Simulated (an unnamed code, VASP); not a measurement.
# Cross-check of B6P between VASP and the unnamed code, part 2 of 2

Aim: how closely do two programs agree when they are given the same cell, functional and k mesh? The cell is taken from a series of runs on this material, whose earlier steps may have relaxed, scaled, displaced or heated it; both programs get it as it stands.

VASP 6.6.1 and the unnamed code.

So far. Step 2 (VASP: single point, B3LYP): The run ends at a pressure of 0.99 GPa, with forces up to 0.11 eV/Å.

## (3) the unnamed code: single point, B3LYP

Level of this step: the unnamed code beside VASP: Kohn-Sham DFT, plane waves, B3LYP (unnamed code).

The unnamed code runs on its default PAW (the set named soft_2) files.

The same cell, functional (in two slightly different forms), mesh and smearing now go to the unnamed code, which takes its cutoff from its data sets.

Contents of input.yaml:

```yaml
crystal:
  lattice:
    - [2.9896833342, 1.7260944778, 3.9425515572]
    - [-2.9896833342, 1.7260944778, 3.9425515572]
    - [0.0, -3.4521889556, 3.9425515572]
  atoms:
    - { symbol: B, position: [0.1837920022, 0.7175781184, 0.1837920022] }
    - { symbol: B, position: [0.1837920022, 0.1837920022, 0.7175781184] }
    - { symbol: B, position: [0.7175781184, 0.1837920022, 0.1837920022] }
    - { symbol: B, position: [0.2824218816, 0.8162079978, 0.8162079978] }
    - { symbol: B, position: [0.8162079978, 0.2824218816, 0.8162079978] }
    - { symbol: B, position: [0.8162079978, 0.8162079978, 0.2824218816] }
    - { symbol: B, position: [0.0130212902, 0.3262328002, 0.0130212902] }
    - { symbol: B, position: [0.0130212902, 0.0130212902, 0.3262328002] }
    - { symbol: B, position: [0.3262328002, 0.0130212902, 0.0130212902] }
    - { symbol: B, position: [0.6737671998, 0.9869787098, 0.9869787098] }
    - { symbol: B, position: [0.9869787098, 0.6737671998, 0.9869787098] }
    - { symbol: B, position: [0.9869787098, 0.9869787098, 0.6737671998] }
    - { symbol: P, position: [0.4051026992, 0.4051026992, 0.4051026992] }
    - { symbol: P, position: [0.5948973008, 0.5948973008, 0.5948973008] }
kpoints:
  mp_grid: { grid: [6, 6, 6] }
  band_path:
    path:
      - [0.0, 0.0, 0.0]
      - [0.5, 0.5, 0.5]
      - [0.70554738, 0.29445262, 0.5]
      - [0.5, -0.29445262, 0.29445262]
      - [0.5, 0.0, 0.0]
      - [0.39722631, -0.39722631, 0.0]
      - [0.60277369, 0.0, 0.39722631]
      - [0.5, 0.0, 0.5]
      - [0.25, 0.0, 0.0]
    npoints: 1
hamiltonian:
  xc: b3lyp
scf:
  occupations: { method: gaussian, width: 0.02 }
  n_extra_bands: 11
output:
  eigenvalues: true
  populations: true
  write_density: true
  write_potential: true
  elf: true
  volumetric_format: npy
```

The run is started by

```sh
$ dft run input.yaml --threads 4 --pin off --max-ram 16384MiB --backend cpu --events-out ev --progress --plain --runs-dir out
```

Numbers of over 12 decimals in the logs are rounded to 6 here.

Output:

```text
scf.n_extra_bands = 11 over 23 filled bands (N_el = 46.0): the run solves 34 bands
Engine: dft, aarch64-unknown-linux-gnu
Pseudopotentials: kind: paw
Pseudopotential: B, paw, valence charge 3, recommended cutoff 420 eV (normal), B.paw
Pseudopotential: P, paw, valence charge 5, recommended cutoff 420 eV (normal), P.paw
Functional definition: B3LYP
  parameter a0 = 0.2
  parameter ax = 0.72
  parameter ac = 0.81
  exchange = (1 - a0 - ax)*slater_x + ax*b88_x + a0*exact_x
  correlation = (1 - ac)*vwn_rpa_c + ac*lyp_c
Crystal: 14 atoms, lattice volume = 122.073 Å³
Basis set: ecut = 420 eV, 2377 PW (Γ), exchange–correlation on 72×72×72 points (8 copies of the dense FFT grid, shifted against one another)
Bands: 34, of which v1, the nominal top of the filled ones, is band 23 counted from 1 (22 counted from 0)
Symmetry: 12 space group operations
Space group: R-3m (ITA 166), of the structure as read, at distance tolerance 5.0e-5 Å
k-points: 32 of 216
Non-local potential: B, projectors of the file, l = 0: 2, l = 1: 2, l = 2: 1
Non-local potential: P, projectors of the file, l = 0: 2, l = 1: 2, l = 2: 2
PAW form: soft (Blöchl's): semilocal exchange-correlation on the pseudo side does not see the compensation charge
PAW frozen core: B, regenerated for the run's functional, and the local potential with it (the file was generated under x = pbe(κ = 0.804, μ = 0.219515), c = pbe(β = 0.066725))
PAW frozen core: P, regenerated for the run's functional, and the local potential with it (the file was generated under x = pbe(κ = 0.804, μ = 0.219515), c = pbe(β = 0.066725))
PAW one-centre angular grid: B, 110 points (default); XC on 64 Gauss nodes
PAW one-centre angular grid: P, 110 points (default); XC on 64 Gauss nodes
Initial density: superposition of atomic densities (neutral atoms: chi_scale 0, normalization atom), corrected by the library's trained network
Initial wavefunctions: pseudopotential atomic-orbital guess
Functional: x = 0.1 slater + 0.9 b88, c = 0.19 vwn_rpa + 0.81 lyp, warm-up for x = 0.08 slater + 0.72 b88 + 0.2 exact, c = 0.19 vwn_rpa + 0.81 lyp
SCF iter   1: F=—  HF=-3400.893133 eV  |F-HF|=—  |Δ(HF+E_count)|=         —  Δρ=1.17e-2  dr2=2.80e-1  ethr=1.77e-3  ⟨swp⟩=11.7  Hψ=6220  notcnv=0
preconditioner: auto → none  [insulator: Δε(μ)=2.835 eV  Ē_g=11.436 eV  σ=0.020 eV  W_gap=1.00  n_scr=20 (ndim 8)  ℏωp=22.8 eV  f_vac=0.000  D(μ)=0.00/eV (n_scr^D=0)]
SCF iter   2: F=—  HF=-3400.805768 eV  |F-HF|=—  |Δ(HF+E_count)|=   8.74e-2  Δρ=4.78e-3  dr2=4.47e-2  ethr=6.08e-4  ⟨swp⟩=5.2  Hψ=3268  notcnv=0  defer=12
SCF iter   3: F=—  HF=-3400.793004 eV  |F-HF|=—  |Δ(HF+E_count)|=   1.28e-2  Δρ=1.98e-3  dr2=5.67e-3  ethr=9.73e-5  ⟨swp⟩=5.2  Hψ=3156  notcnv=0  defer=10
SCF iter   4: F=—  HF=-3400.791711 eV  |F-HF|=—  |Δ(HF+E_count)|=   1.29e-3  Δρ=8.58e-4  dr2=1.05e-3  ethr=1.23e-5  ⟨swp⟩=2.7  Hψ=2169  notcnv=0  defer=5
iter 5 solved again at ethr=1.05e-7 eV; its pass at ethr=2.28e-6 eV (dr2=4.85e-5 eV) is discarded
SCF iter   5: F=-3400.791437 eV  HF=-3400.791442 eV  |F-HF|=5.18e-6  |Δ(HF+E_count)|=   2.69e-4  Δρ=2.48e-4  dr2=4.81e-5  ethr=1.05e-7  ⟨swp⟩=3.0  Hψ=4064  notcnv=0  defer=2
SCF 1 stopped early in 5 iterations: F = -3400.791437 eV  dr2 = 4.81e-5
  greatest PAW one-centre occupation: 0.780 electrons in one spin orbital (limit 2), on the P atom at site 13 (counted from 0), in its partial waves of l = 0
Initial density: handed on by an earlier stage of this run
Initial wavefunctions: those handed on with the density
Functional: x = 0.08 slater + 0.72 b88 + 0.2 exact, c = 0.19 vwn_rpa + 0.81 lyp
Frozen-core exchange: fock
SCF iter   1: F=—  HF=-3405.531469 eV  |F-HF|=—  |Δ(HF+E_count)|=         —  Δρ=3.63e-3  dr2=9.05e-3  ethr=1.05e-6  ⟨swp⟩=10.2  Hψ=6094  notcnv=0
preconditioner: auto → none  [insulator: Δε(μ)=3.746 eV  Ē_g=13.353 eV  σ=0.020 eV  W_gap=1.00  n_scr=20 (ndim 8)  ℏωp=22.8 eV  f_vac=0.000  D(μ)=0.00/eV (n_scr^D=0)]
SCF iter   2: F=—  HF=-3405.528696 eV  |F-HF|=—  |Δ(HF+E_count)|=   2.77e-3  Δρ=1.70e-3  dr2=2.17e-3  ethr=1.05e-6  ⟨swp⟩=3.1  Hψ=2916  notcnv=0
SCF iter   3: F=—  HF=-3405.537212 eV  |F-HF|=—  |Δ(HF+E_count)|=   8.52e-3  Δρ=4.28e-4  dr2=1.57e-4  ethr=1.05e-6  ⟨swp⟩=4.4  Hψ=3185  notcnv=0  defer=2
SCF iter   4: F=—  HF=-3405.537183 eV  |F-HF|=—  |Δ(HF+E_count)|=   2.92e-5  Δρ=5.87e-5  dr2=1.89e-5  ethr=3.06e-7  ⟨swp⟩=3.0  Hψ=2195  notcnv=0
SCF iter   5: F=-3405.537303 eV  HF=-3405.537304 eV  |F-HF|=9.47e-7  |Δ(HF+E_count)|=   1.21e-4  Δρ=6.98e-5  dr2=3.77e-6  ethr=1.39e-8  ⟨swp⟩=4.2  Hψ=3259  notcnv=0  defer=2
SCF 2 stopped early in 5 iterations: F = -3405.537303 eV  dr2 = 3.77e-6
  greatest PAW one-centre occupation: 0.777 electrons in one spin orbital (limit 2), on the P atom at site 13 (counted from 0), in its partial waves of l = 0
hybrid outer 1: dexx = +9.102e-3 eV, tail = 1.42e-5 eV
Frozen-core exchange: fock
SCF iter   1: F=—  HF=-3405.537270 eV  |F-HF|=—  |Δ(HF+E_count)|=         —  Δρ=2.00e-5  dr2=7.61e-7  ethr=1.54e-7  ⟨swp⟩=6.4  Hψ=2936  notcnv=0
preconditioner: auto → none  [insulator: Δε(μ)=3.760 eV  Ē_g=13.362 eV  σ=0.020 eV  W_gap=1.00  n_scr=20 (ndim 8)  ℏωp=22.8 eV  f_vac=0.000  D(μ)=0.00/eV (n_scr^D=0)]
iter 2 solved again at ethr=2.55e-11 eV; its pass at ethr=1.32e-9 eV (dr2=1.17e-8 eV) is discarded
SCF iter   2: F=-3405.537270 eV  HF=-3405.537270 eV  |F-HF|=8.43e-9  |Δ(HF+E_count)|=   1.28e-7  Δρ=5.36e-6  dr2=2.12e-8  ethr=2.55e-11  ⟨swp⟩=2.9  Hψ=4709  notcnv=0
SCF 3 converged in 2 iterations: F = -3405.537270 eV  dr2 = 2.12e-8
hybrid outer 2: dexx = +9.589e-8 eV, tail = 4.52e-8 eV, Δε = 1.11e-3 eV (about 9.17e-5 eV left of the loop's levels)
NSCF: frozen V_eff on 9 k-points
hybrid SCF converged: 2 outer / 7 inner (+5 warm-up), last move |dexx| = 9.59e-8 eV, tail = 4.52e-8 eV
Stability not checked: this state was not tested for a lower state beside it, because the functional holds exact exchange (a hybrid, or Hartree-Fock), whose exchange loop this test does not read (fock_operator; see scf.lower_state_search)
Free energy (F): -3405.537270 eV
Frozen-core exchange: fock
Harris-Foulkes:  -3405.537270 eV  (|F-HF|=8.43e-9)
Internal energy: -3405.537270 eV  (E = F + TS)
E sigma→0 (E₀):  -3405.537270 eV
Fermi energy:    9.170387 eV
--- Per-component energies (eV) ---
  E_band       = 57.126668
  E_kinetic    = 750.747499
  E_local      = -555.426086  (includes V_loc(G=0)·N_el)
  E_nonlocal   = 209.212092
  E_hartree    = 169.311422
  E_xc         = -418.600285
  E_vxc        = -473.359632  (∫ρ·V_xc dr)
  E_exx        = -80.612107  (= α·E_x^exact, valence–valence)
  E_paw        = -2119.256572  (= ΣΔE_a)
  E_vpaw       = -51.445599  (= ΣTr[D̂ρ^β])
  E_aug_tail   = -0.000034  (compensation charges beyond the density's cutoff)
  E_ewald      = -1360.769726
  E_core_change = -0.143474  (= ΣΔE_core)
  E_smearing   = -0.000000  (= −TS)
  E_closure    = -0.000000  (closes the sum)
  Σ components = -3405.537270   (vs F -3405.537270, Δ=0.00e0)
--- Band table (eV; the first three rows and the last of 32) ---
  k-point 0: bands = [... 19 lower, 6.6527, 6.6527, 7.0089, 7.0089, 13.0143, 13.1746, 13.1746, 13.3510, ... 7 higher]
  k-point 1: bands = [... 19 lower, 6.2218, 6.4787, 6.6154, 7.0296, 12.5779, 13.1266, 13.6092, 13.6767, ... 7 higher]
  k-point 2: bands = [... 19 lower, 5.3304, 5.9519, 6.2507, 7.0263, 11.6721, 13.0210, 13.1376, 13.7010, ... 7 higher]
  k-point 31: bands = [... 19 lower, 5.9258, 6.4192, 6.4192, 7.2907, 11.6156, 12.4647, 12.5062, 13.2617, ... 7 higher]
--- Löwdin populations: 14 sites ---
  site symbol       q [e]
     0      B      3.1545
     1      B      3.1545
     2      B      3.1545
     3      B      3.1545
     4      B      3.1545
     5      B      3.1545
     6      B      3.0391
     7      B      3.0391
     8      B      3.0391
     9      B      3.0391
    10      B      3.0391
    11      B      3.0391
    12      P      4.2289
    13      P      4.2289
  spilling = 0.008273 (of n_electrons = 46.000000)
```

Wall time 5 min (4 threads of Arm Neoverse V1, shared host); peak memory 4.9 GiB.

Reading the cycles: dr2 is the Hartree energy of the density residual (eV), the measure of convergence; HF is the Harris–Foulkes estimate of the energy, which meets the free energy F at convergence.

## (4) Side by side

Known differences besides the potentials themselves: exact exchange at q = 0 is treated differently, which shows on coarse meshes; VASP keeps PBE cores, the unnamed code makes them for the functional; VASP's log shows a relativistic correction to its local exchange, the unnamed code's none; VASP takes a coarser grid for exact exchange (PRECFOCK = Fast). Total energies have different zeros and are not compared.

Both answers:

```tsv
quantity	unnamed code	VASP	difference
gap on the k mesh (eV)	3.760	3.772	-0.012
```

A gap on the mesh is an upper bound, since the band edges may lie between its points.

## (5) Outcome

```yaml
difference_in_gap_on_the_k_mesh_single_point_b3lyp: -0.012 eV
```

The difference in gap on the k mesh is -0.012 eV (single point, B3LYP), within the 0.08 eV picked in this series as the mark of a large difference. How closely two codes agree says nothing of how well the functional describes the real material.

[Lines on the potential files, build, host, timing and source positions are cut from VASP's logs without a mark.]

[Logs are printed without paths, hosts, clocks, repeated set-up lines and the standing remarks that a program may print on its own settings, such as how far it seeks lower states.]

[Hosts, paths, dates, database ids (printed as entryN), source tags and the programs' standing remarks are cut or masked in the printed files.]

[VASP runs that did not converge can be left out without a line of their own.]
